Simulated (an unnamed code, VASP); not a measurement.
# ZrB: VASP beside the unnamed code

Wanted: the spread between two codes on one cell, functional and k mesh. The cell is taken from a series of runs on this material, whose earlier steps may have relaxed, scaled, displaced or heated it; both programs get it as it stands.

Calculated with the unnamed code; plane waves, with VASP 6.6.1 beside it; PBEsol.

## 1. Starting point

Symmetry: Fm-3m, No. 225, cubic system. Conventional cell: a = 4.863 Å, b = 4.863 Å, c = 4.863 Å, α = 90.00°, β = 90.00°, γ = 90.00°. Nearest to Zr lie 6 B at 2.43 Å. Nearest to B lie 6 Zr at 2.43 Å. Farther neighbours are not listed.

## 2. The unnamed code: zone-centre phonons, PBEsol

The unnamed code runs on its PAW soft_1 files.

Second derivatives magnify differences that forces hide, and they need a tight electronic threshold.

input.yaml

```yaml
crystal:
  lattice:
    - [0.0, 2.431305017, 2.431305017]
    - [2.431305017, 0.0, 2.431305017]
    - [2.431305017, 2.431305017, 0.0]
  atoms:
    - { symbol: Zr, position: [0.0, 0.0, 0.0] }
    - { symbol: B, position: [0.5, 0.5, 0.5] }
kpoints:
  mp_grid: { grid: [16, 16, 16] }
hamiltonian:
  xc: pbesol
  pseudopotentials: { kind: paw, paw: { folder: soft_1 }, xc_functional: pbe }
scf:
  occupations: { method: methfessel_paxton, width: 0.2 }
output:
  eigenvalues: true
phonons:
  method: dfpt
  qmesh: [4, 4, 4]
  temperatures: { t_max: 1000, t_step: 50 }
  qpath:
    path:
      - [[0.0, 0.0, 0.0], [0.5, 0.0, 0.5], [0.625, 0.25, 0.625]]
      - [[0.375, 0.375, 0.75], [0.0, 0.0, 0.0], [0.5, 0.5, 0.5], [0.5, 0.25, 0.75], [0.5, 0.0, 0.5]]
    npoints: 10
```

The run is started by

```
$ dft run input.yaml --threads 4 --pin off --max-ram 10240MiB --backend cpu --events-out ev --progress --plain --runs-dir out
```

Numbers of over 12 decimals in the logs are rounded to 6 here.

The program printed:

```text
Engine: dft, aarch64-unknown-linux-gnu
Pseudopotentials: kind: paw
Pseudopotential: Zr, paw, valence charge 12, recommended cutoff 420 eV (normal), soft_1/Zr.paw
Pseudopotential: B, paw, valence charge 3, recommended cutoff 420 eV (normal), soft_1/B.paw
Functional definition: PBEsol
  exchange = pbesol_x
  correlation = pbesol_c
Crystal: 2 atoms, lattice volume = 28.744 Å³
Basis set: ecut = 420 eV, 537 PW (Γ), exchange–correlation on 48×48×48 points (8 copies of the dense FFT grid, shifted against one another)
Bands: 12, of which v1, the nominal top of the filled ones, is band 8 counted from 1 (7 counted from 0)
Symmetry: 48 space group operations
k-points: 145 of 4096
Non-local potential: Zr, projectors of the file, l = 0: 3, l = 1: 2, l = 2: 2, l = 3: 1
Non-local potential: B, projectors of the file, l = 0: 2, l = 1: 2, l = 2: 1
PAW form: soft (Blöchl's): semilocal exchange-correlation on the pseudo side does not see the compensation charge
PAW frozen core: Zr, regenerated for the run's functional, and the local potential with it (the file was generated under x = pbe(κ = 0.804, μ = 0.219515), c = pbe(β = 0.066725))
PAW frozen core: B, regenerated for the run's functional, and the local potential with it (the file was generated under x = pbe(κ = 0.804, μ = 0.219515), c = pbe(β = 0.066725))
PAW one-centre angular grid: Zr, 590 points (default); XC on 64 Gauss nodes
PAW one-centre angular grid: B, 110 points (default); XC on 64 Gauss nodes
Initial density: superposition of atomic densities (chi_scale 0.1, normalization cell, long waves kept (reshape's long-wave potential 0.00 eV rms))
Initial wavefunctions: pseudopotential atomic-orbital guess
Functional: x = pbesol(κ = 0.804, μ = 0.123457), c = pbesol(β = 0.046)
SCF iter   1: F=—  HF=-4282.555317 eV  |F-HF|=—  |Δ(HF+E_count)|=         —  Δρ=5.60e-2  dr2=1.52e0  ethr=3.10e-3  ⟨swp⟩=5.0  Hψ=8672  notcnv=0
preconditioner: auto → none  [metal: Δε(μ)=0.014 eV  Ē_g=17.710 eV  σ=0.200 eV  W_gap=0.06  n_scr=8 (ndim 8)  ℏωp=25.0 eV  f_vac=0.000  D(μ)=1.13/eV (n_scr^D=14)  sad-step TF]
SCF iter   2: F=—  HF=-4282.338058 eV  |F-HF|=—  |Δ(HF+E_count)|=   2.17e-1  S|Δr|=    0.00e0  Δρ=3.86e-2  dr2=7.28e-1  ethr=3.10e-3  ⟨swp⟩=1.3  Hψ=2945  notcnv=0
SCF iter   3: F=—  HF=-4282.130154 eV  |F-HF|=—  |Δ(HF+E_count)|=   2.08e-1  S|Δr|=    0.00e0  Δρ=3.45e-3  dr2=4.99e-3  ethr=3.10e-3  ⟨swp⟩=2.0  Hψ=2846  notcnv=0
SCF iter   4: F=—  HF=-4282.130321 eV  |F-HF|=—  |Δ(HF+E_count)|=   1.66e-4  S|Δr|=    0.00e0  Δρ=6.94e-4  dr2=1.30e-4  ethr=3.33e-5  ⟨swp⟩=2.1  Hψ=3348  notcnv=0  defer=9
SCF iter   5: F=—  HF=-4282.130279 eV  |F-HF|=—  |Δ(HF+E_count)|=   4.13e-5  S|Δr|=    0.00e0  Δρ=9.92e-5  dr2=2.05e-6  ethr=8.66e-7  ⟨swp⟩=2.0  Hψ=2773  notcnv=0  defer=9
SCF iter   6: F=—  HF=-4282.130279 eV  |F-HF|=—  |Δ(HF+E_count)|=   2.68e-7  S|Δr|=    0.00e0  Δρ=1.94e-5  dr2=5.14e-8  ethr=1.37e-8  ⟨swp⟩=2.6  Hψ=2855  notcnv=0  defer=26
SCF iter   7: F=—  HF=-4282.130279 eV  |F-HF|=—  |Δ(HF+E_count)|=   1.14e-8  S|Δr|=    0.00e0  Δρ=2.48e-6  dr2=1.49e-9  ethr=3.43e-10  ⟨swp⟩=2.4  Hψ=2676  notcnv=0  defer=26
SCF iter   8: F=—  HF=-4282.130279 eV  |F-HF|=—  |Δ(HF+E_count)|=  5.68e-10  S|Δr|=    0.00e0  Δρ=1.91e-7  dr2=1.08e-11  ethr=9.92e-12  ⟨swp⟩=2.0  Hψ=2779  notcnv=0  defer=26
SCF iter   9: F=-4282.130279 eV  HF=-4282.130279 eV  |F-HF|=1.82e-12  |Δ(HF+E_count)|=  5.46e-12  S|Δr|=    0.00e0  Δρ=2.27e-8  dr2=1.72e-13  ethr=1.00e-12  ⟨swp⟩=5.6  Hψ=6227  notcnv=0
SCF 1 converged in 9 iterations: F = -4282.130279 eV  dr2 = 1.72e-13
  greatest PAW one-centre occupation: 0.996 electrons in one spin orbital (limit 2), on the Zr atom at site 0 (counted from 0), in its partial waves of l = 0
phonons: the bands overlap, so this run is a metal and interpolates without the dipole-dipole term. If the crystal is really an insulator or semiconductor, its LO-TO splitting is missing
NSCF: frozen V_eff on 145 k-points
NSCF: frozen V_eff on 349 k-points
DFPT response loops at q = (0, 0, 0) (fractional): preconditioner auto → Kerker (q_TF=auto, 2.448 Å⁻¹) (partly filled bands, converged f_vac=0.000); β = 1.00, the filter's whole step (`scf.mixing.beta` (0.50) is not read by the response loops under this deck's `scf.mixing.preconditioner`; to damp them name `kerker` or `kerker_dos`, under which they read `scf.mixing.beta`, and type it under 1.00, their step now; both keys bind the ground state too); Broyden in place of MSR1
NSCF: frozen V_eff on 4352 k-points
DFPT response loops at q = (0, 0, 0.25) (fractional): mixed as the last ones told, above
NSCF: frozen V_eff on 2196 k-points
DFPT response loops at q = (0, 0, -0.5) (fractional): mixed as the last ones told, above
NSCF: frozen V_eff on 2320 k-points
DFPT response loops at q = (0, 0.25, 0.25) (fractional): mixed as the last ones told, above
NSCF: frozen V_eff on 8192 k-points
DFPT response loops at q = (0, 0.25, -0.5) (fractional): mixed as the last ones told, above
NSCF: frozen V_eff on 4352 k-points
DFPT response loops at q = (0, 0.25, -0.25) (fractional): mixed as the last ones told, above
NSCF: frozen V_eff on 1242 k-points
DFPT response loops at q = (0, -0.5, -0.5) (fractional): mixed as the last ones told, above
NSCF: frozen V_eff on 2320 k-points
DFPT response loops at q = (0.25, -0.5, -0.25) (fractional): mixed as the last ones told, above
SCF converged after 9 iterations
Stability not checked: this state was not tested for a lower state beside it, because cold or Methfessel-Paxton smearing, or corrected tetrahedra, fill the levels in a way that the test cannot read (fill_not_monotonic; see scf.lower_state_search)
Free energy (F): -4282.130279 eV
Harris-Foulkes:  -4282.130279 eV  (|F-HF|=1.82e-12)
Internal energy: -4282.131182 eV  (E = F + TS)
E sigma→0 (E₀):  -4282.130505 eV
Entropy (-TS):   0.000903 eV (0.451 meV/atom)
Fermi energy:    12.384708 eV
--- Per-component energies (eV) ---
  E_band       = -77.856126
  E_kinetic    = 362.642739
  E_local      = -601.618859  (includes V_loc(G=0)·N_el)
  E_nonlocal   = 85.084170
  E_hartree    = 197.312941
  E_xc         = -186.145641
  E_vxc        = -220.745954  (∫ρ·V_xc dr)
  E_paw        = -2984.762007  (= ΣΔE_a)
  E_vpaw       = -97.844096  (= ΣTr[D̂ρ^β])
  E_aug_tail   = -0.000019  (compensation charges beyond the density's cutoff)
  E_ewald      = -1154.824939
  E_core_change = 0.180432  (= ΣΔE_core)
  E_smearing   = 0.000903  (= −TS)
  E_closure    = 0.000000  (closes the sum)
  Σ components = -4282.130279   (vs F -4282.130279, Δ=0.00e0)
--- Band table (eV; the first three rows and the last of 145) ---
  k-point 0: bands = [... 4 lower, 4.3088, 14.1325, 14.1325, 14.1325, 15.6124, 15.6124, 15.9087, 15.9087]
  k-point 1: bands = [... 4 lower, 4.3996, 13.8316, 14.0902, 14.0902, 14.9101, 14.9101, 16.0475, 16.8332]
  k-point 2: bands = [... 4 lower, 4.6651, 13.1558, 13.6211, 13.6211, 14.7497, 14.7497, 16.2898, 17.9940]
  k-point 144: bands = [... 4 lower, 7.0601, 11.3211, 11.3211, 11.4877, 16.9463, 16.9463, 18.3005, 19.4241]
--- Phonons (Γ-DFPT): 2 representative perturbations + reference (Σ response iterations 6) ---
  ASR residual: 2.438e-5 → 0.000e0 eV/Å²; symmetrization residual: 4.786e-7 eV/Å²
  ASR residual per site (eV/Å²): 2.44e-5 3.34e-6
  Γ frequencies (cm⁻¹): 0.00 0.00 0.00 442.85 442.85 442.85
--- Phonons (arbitrary-q DFPT): 8 irreducible q on the 4×4×4 mesh ---
  q = [0.0000, 0.0000, 0.0000] (star 1, of the zone-centre solve; hermiticity 1.37e-7, symmetrization 7.19e-14): -0.00 0.00 0.00 442.85 442.85 442.85
  q = [0.0000, 0.0000, 0.2500] (star 8, 2 solved perturbations on 2176 of 4096 k-point pairs; hermiticity 7.73e-8, symmetrization 5.31e-14): 131.14 131.14 172.94 451.18 451.18 476.31
  q = [0.0000, 0.0000, -0.5000] (star 4, 2 solved perturbations on 1098 of 4096 k-point pairs; hermiticity 1.51e-8, symmetrization 7.55e-9): 198.78 199.75 199.75 424.34 424.34 466.70
  q = [0.0000, 0.2500, 0.2500] (star 6, 4 solved perturbations in 3616 linear systems a pass and spin channel, the states on 1160 of 4096 k-point pairs; hermiticity 1.22e-7, symmetrization 1.94e-14): 98.83 98.83 200.33 454.31 469.51 469.51
  q = [0.0000, 0.2500, -0.5000] (star 24, 4 solved perturbations in 12544 linear systems a pass and spin channel, the states on 4096 of 4096 k-point pairs; hermiticity 7.74e-8, symmetrization 3.58e-8): 171.42 183.15 210.40 444.15 454.78 505.90
  q = [0.0000, 0.2500, -0.2500] (star 12, 4 solved perturbations in 6672 linear systems a pass and spin channel, the states on 2176 of 4096 k-point pairs; hermiticity 1.06e-7, symmetrization 2.93e-14): 148.86 196.32 198.32 410.28 457.02 481.87
  q = [0.0000, -0.5000, -0.5000] (star 3, 4 solved perturbations in 1940 linear systems a pass and spin channel, the states on 621 of 4096 k-point pairs; hermiticity 1.07e-7, symmetrization 1.30e-8): 156.47 156.47 217.66 442.50 442.50 536.83
  q = [0.2500, -0.5000, -0.2500] (star 6, 4 solved perturbations in 3498 linear systems a pass and spin channel, the states on 1160 of 4096 k-point pairs; hermiticity 7.51e-8, symmetrization 8.06e-9): 188.42 188.42 196.58 413.43 487.63 487.63
  sum rule: each row above includes the acoustic sum rule's correction from the zone centre's row sums; it moved no ω² by more than (0.29 cm⁻¹)²
  mesh force constants: q→R imaginary residual 3.19e-18; ASR residual 2.438e-5 → 0.000e0 eV/Å²; symmetrization residual 1.421e-14 eV/Å²
  interpolated dispersion: 62 rows × 6 modes
  density of states and harmonic sums: on the 24×24×24 q-mesh, interpolated from the force constants of a 4×4×4 supercell (no non-analytic term)
  largest difference from the sums on the solved wave vectors: F 1.13e-2 eV, S 1.53e-5 and C_V 4.02e-6 eV/K
  zero-point energy: 0.118150 eV/cell   skipped modes (ω ≤ 0): 3   left out of the sums: 3.62e-5 of the cell's modes: C_V's classical limit lies that fraction below 3 k_B per atom; for a crystal, a wire or a layer, F and S can be off by more, and a phonons.interpolated_qmesh denser along its periods is the remedy for the sampling
```

Wall time 3.1 min (4 threads of Arm Neoverse V2, shared host); peak memory 3.1 GiB.

In the SCF lines HF is the Harris–Foulkes energy and dr2 the Hartree energy of the density residual, in eV; the loop may stop once dr2 is under the threshold and the program's other checks hold. Hψ counts applications of the Hamiltonian.

(Part 1 of 2 ends here.)

[Lines on the potential files, build, host, timing and source positions are cut from VASP's logs without a mark.]

[Logs are printed without paths, hosts, clocks, repeated set-up lines and the standing remarks that a program may print on its own settings, such as how far it seeks lower states.]

[Hosts, paths, dates, database ids (printed as entryN), source tags and the programs' standing remarks are cut or masked in the printed files.]

[VASP runs that did not converge can be left out without a line of their own.]
